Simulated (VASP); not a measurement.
# NiTe2 (P-3m1) in VASP: single point with LDA

Aim: the single point of NiTe2 with LDA.

All numbers are computed with VASP 6.6.1; they aren't measurements. Logs are shortened: lines on timing, memory, paths and dates and some standing lists are left out, and cuts for length are marked.

### 1 The cell of the first run

It takes space group P-3m1 (No. 164, trigonal). Conventional cell: a = 3.841 Å, b = 3.841 Å, c = 5.117 Å, α = 90.00°, β = 90.00°, γ = 120.00°. Ni (site symmetry -3m) has 6 Te at 2.58 Å as nearest neighbours. Te (site symmetry 3m) is surrounded by 3 Ni at 2.58 Å.

### 2 Single point, LDA

INCAR

```
SYSTEM = NiTe2
PREC = Accurate
ENCUT = 520
EDIFF = 1E-6
ISMEAR = 0
SIGMA = 0.1
LREAL = .False.
LASPH = .True.
NELM = 100
ALGO = Normal
ISIF = 2
LWAVE = .False.
LCHARG = .True.
LELF = .True.
LVHAR = .True.
NBANDS = 18
```

KPOINTS

```
regular mesh
0
Gamma
  12 12 8
  0 0 0
```

POSCAR

```
NiTe2
1.0
    3.8408305768      0.0000000000      0.0000000000
   -1.9204152884      3.3262568512      0.0000000000
    0.0000000000      0.0000000000      5.1168428535
Ni Te
1 2
Direct
    0.0000000000      0.0000000000      0.0000000000
    0.3333333333      0.6666666667      0.2561831359
    0.6666666667      0.3333333333      0.7438168641
```

Potentials or basis: VASP PAW LDA potentials, release 64 (Ni, Te).

On the command line:

```bash
$ cat potpaw_LDA.64/Ni/POTCAR potpaw_LDA.64/Te/POTCAR > POTCAR
$ mpirun -np 1 vasp_std > vasp.out
```

OUTCAR:

```text
SYSTEM = NiTe2
   PREC = Accurate
   ENCUT = 520
   EDIFF = 1E-6
   ISMEAR = 0
   LREAL = .False.
   LASPH = .True.
   NELM = 100
   ISIF = 2

 ion  position               nearest neighbor table
   1  0.000  0.000  0.000-   2 2.58   3 2.58   3 2.58   2 2.58   3 2.58   2 2.58
   2  0.333  0.667  0.256-   1 2.58   1 2.58   1 2.58   3 3.34   3 3.34   3 3.34   3 3.43   3 3.43
                             3 3.43
   3  0.667  0.333  0.744-   1 2.58   1 2.58   1 2.58   2 3.34   2 3.34   2 3.34   2 3.43   2 3.43
                             2 3.43

  LATTYP: Found a hexagonal cell.
 ALAT       =     3.8408305768
 C/A-ratio  =     1.3322230052

  Lattice vectors:

 A1 = (   3.8408305768,   0.0000000000,   0.0000000000)
 A2 = (  -1.9204152884,   3.3262568512,   0.0000000000)
 A3 = (   0.0000000000,   0.0000000000,   5.1168428535)

Analysis of symmetry for initial positions (statically):
=====================================================================
 Subroutine PRICEL returns:
 Original cell was already a primitive cell.

 Routine SETGRP: Setting up the symmetry group for a
 hexagonal supercell.

 Subroutine GETGRP returns: Found 12 space group operations
 (whereof 12 operations were pure point group operations)
 out of a pool of 24 trial point group operations.

The static configuration has the point symmetry D_3d.

Analysis of symmetry for dynamics (positions and initial velocities):
=====================================================================
 Subroutine PRICEL returns:
 Original cell was already a primitive cell.

 Routine SETGRP: Setting up the symmetry group for a
 hexagonal supercell.

 Subroutine GETGRP returns: Found 12 space group operations
 (whereof 12 operations were pure point group operations)
 out of a pool of 24 trial point group operations.

The dynamic configuration has the point symmetry D_3d.

 Subroutine INISYM returns: Found 12 space group operations
 (whereof 12 operations are pure point group operations),
 and found     1 'primitive' translations

----------------------------------------------------------------------------------------

                                     Primitive cell

  volume of cell :      65.3707

  direct lattice vectors                    reciprocal lattice vectors
     3.840830577  0.000000000  0.000000000     0.260360352  0.150319119  0.000000000
    -1.920415288  3.326256851  0.000000000     0.000000000  0.300638238  0.000000000
     0.000000000  0.000000000  5.116842853     0.000000000  0.000000000  0.195433010

  length of vectors
     3.840830577  3.840830577  5.116842853     0.300638238  0.300638238  0.195433010
[... 87 lines left out ...]
   IBRION =     -1    ionic relax: 0-MD 1-quasi-New 2-CG
   NFREE  =      0    steps in history (QN), initial steepest desc. (CG)
   ISIF   =      2    stress and relaxation
   ISYM   =      2    0-nonsym 1-usesym 2-fastsym
   POTIM  = 0.5000    time-step for ionic-motion
   TEBEG  =    0.0;   TEEND  =   0.0 temperature during run
   PSTRESS=    0.0 pullay stress
   NELECT =      22.0000    total number of electrons
   NUPDOWN=      -1.0000    fix difference up-down
   EMIN   =  10.00;   EMAX   =-10.00  energy-range for DOS
   EFERMI =   0.00;   METHOD = LEGACY
   ISMEAR =     0;   SIGMA  =   0.10  broadening in eV -4-tet -1-fermi 0-gaus
   EFERMI_NEDOS =   21; number of points for ismear=-14 and -15
   IALGO  =     38    algorithm
   IMIX   =      4    mixing-type and parameters
     AMIX     =   0.40;   BMIX     =  1.00
     AMIX_MAG =   1.60;   BMIX_MAG =  1.00
  volume/ion in A,a.u.               =      21.79       147.05
  Fermi-wavevector in a.u.,A,eV,Ry     =   1.138732  2.151891 17.642807  1.296710
  Thomas-Fermi vector in A             =   2.275436
   LORBIT       =      0    0 simple, 1 ext, 2 COOP (PROOUT), +10 PAW based schemes
   GGA     = CA    functional components
   LHFCALC =     F    Hartree Fock is set to
   AEXX    =    0.0000 exact exchange contribution
   IVDW    =     0    specifies the selected vdW correction
   LEPSILON=     F    determine dielectric tensor
   LRPA    =     F    only Hartree local field effects (RPA)
 non-spin polarized calculation
 Gauss-broadening in eV      SIGMA  =   0.10
  energy-cutoff  :      520.00
  volume of cell :       65.37
 maximum number of plane-waves:      1797
 NGX is ok and might be reduce to    30
   NGX = 15   NGY = 15   NGZ = 19

 number of electron      22.0000002 magnetization

 Free energy of the ion-electron system (eV)
  ---------------------------------------------------
  ext. energy  EPLUGINS =         0.00000000
  ---------------------------------------------------
  free energy    TOTEN  =       -15.01495212 eV

  energy without entropy =      -15.00643087  energy(sigma->0) =      -15.01069149

 E-fermi :   8.5453     XC(G=0): -10.8577

 val. band max:        8.5379551609   @ k =   0.0833   0.0833   0.2500
 cond. band min:       8.5471895126   @ k =   0.3333   0.2500   0.0000
 fundamental gap:      0.0092343516
 Fermi energy:         8.5452957892

 k-point     1 :       0.0000    0.0000    0.0000
  band No.  band energies     occupation
      1      -5.5008      2.00000
      2      -1.8042      2.00000
      3       2.2692      2.00000
      4       4.8447      2.00000
      5       4.8447      2.00000
      6       6.3750      2.00000
[... 481 lines left out ...]
      5       4.8727      2.00000
      6       5.7998      2.00000
[... 10 lines left out ...]
     17      15.9222      0.00000
     18      16.5485      0.00000

 [... further k-points ...]

------------------------ aborting loop because EDIFF is reached ----------------------------------------

  FORCE on cell =-STRESS in cart. coord.  units (eV):
  Direction    XX          YY          ZZ          XY          YZ          ZX
  --------------------------------------------------------------------------------------
  -------------------------------------------------------------------------------------
  Total       -1.3087703     -1.3087703     -1.0569524      0.0000000      0.0000000      0.0000000
  in kB      -32.0767984    -32.0767984    -25.9049648      0.0000000      0.0000000      0.0000000
  external PRESSURE =     -30.0195206 kB  Pullay stress =       0.0000000 kB

 VOLUME and BASIS-vectors are now :
 -----------------------------------------------------------------------------
  energy-cutoff  :      520.00
  volume of cell :       65.37
      direct lattice vectors                 reciprocal lattice vectors
     3.840830577  0.000000000  0.000000000     0.260360352  0.150319119  0.000000000
    -1.920415288  3.326256851  0.000000000     0.000000000  0.300638238  0.000000000
     0.000000000  0.000000000  5.116842853     0.000000000  0.000000000  0.195433010

 POSITION                                       TOTAL-FORCE (eV/Angst)
 -----------------------------------------------------------------------------------
      0.00000      0.00000      0.00000         0.000000      0.000000      0.000000
     -0.00000      2.21750      1.31085        -0.000000      0.000000     -0.331961
      1.92042      1.10875      3.80599         0.000000     -0.000000      0.331961
 -----------------------------------------------------------------------------------
    total drift:                                0.000000     -0.000000     -0.000000

  FREE ENERGIE OF THE ION-ELECTRON SYSTEM (eV)
  ---------------------------------------------------
  free  energy   TOTEN  =       -15.0149521178 eV

  energy  without entropy=      -15.0064308684  energy(sigma->0) =      -15.01069149
```

OSZICAR:

```text
N       E                     dE             d eps       ncg     rms          rms(c)
DAV:   1     0.114272496140E+03    0.11427E+03   -0.91169E+03  4724   0.114E+03
DAV:   2    -0.758400537131E+01   -0.12186E+03   -0.11679E+03  4960   0.234E+02
DAV:   3    -0.157894556571E+02   -0.82055E+01   -0.79697E+01  5906   0.670E+01
DAV:   4    -0.159943738590E+02   -0.20492E+00   -0.20442E+00  5912   0.985E+00
DAV:   5    -0.159995026709E+02   -0.51288E-02   -0.51284E-02  6102   0.166E+00    0.144E+01
DAV:   6    -0.198813974693E+02   -0.38819E+01   -0.35888E+01  5116   0.108E+02    0.209E+01
DAV:   7    -0.151547594405E+02    0.47266E+01   -0.81791E+00  6042   0.699E+01    0.544E+00
DAV:   8    -0.151483420103E+02    0.64174E-02   -0.22333E+00  6206   0.251E+01    0.457E+00
DAV:   9    -0.150170952274E+02    0.13125E+00   -0.73918E-01  5572   0.141E+01    0.166E+00
DAV:  10    -0.150160580986E+02    0.10371E-02   -0.21319E-02  5504   0.119E+00    0.133E+00
DAV:  11    -0.150151790179E+02    0.87908E-03   -0.24134E-03  5484   0.546E-01    0.306E-01
DAV:  12    -0.150151028108E+02    0.76207E-04   -0.24597E-04  5118   0.973E-02    0.212E-01
DAV:  13    -0.150150015585E+02    0.10125E-03   -0.94901E-05  6296   0.169E-01    0.114E-01
DAV:  14    -0.150149603450E+02    0.41213E-04   -0.54162E-05  6964   0.115E-01    0.454E-02
DAV:  15    -0.150149523057E+02    0.80393E-05   -0.21762E-05  7114   0.710E-02    0.958E-03
DAV:  16    -0.150149521178E+02    0.18785E-06   -0.22958E-06  3282   0.161E-02
   1 F= -.15014952E+02 E0= -.15010691E+02  d E =-.852125E-02
```

It took 2.4 min on 1 thread of AMD EPYC 7R43 (Zen 3), shared host; peak memory 0.24 GiB.

Results:

| Item | Value |
| --- | --- |
| Free energy | -15.0150 eV |
| Pressure | -3.0 GPa |
| Largest force | 0.332 eV/Å |
| Band gap on the k mesh | none (metal or under the smearing width) |

Forces on the atoms (eV/Å):
```
Ni   0.000  0.000  0.000
Te   0.000  0.000 -0.332
Te   0.000  0.000  0.332
```

Spin-orbit coupling is left out, which matters for the levels of Te. Spin polarisation is off, so any magnetic state and its effect on volume and gap are missing.
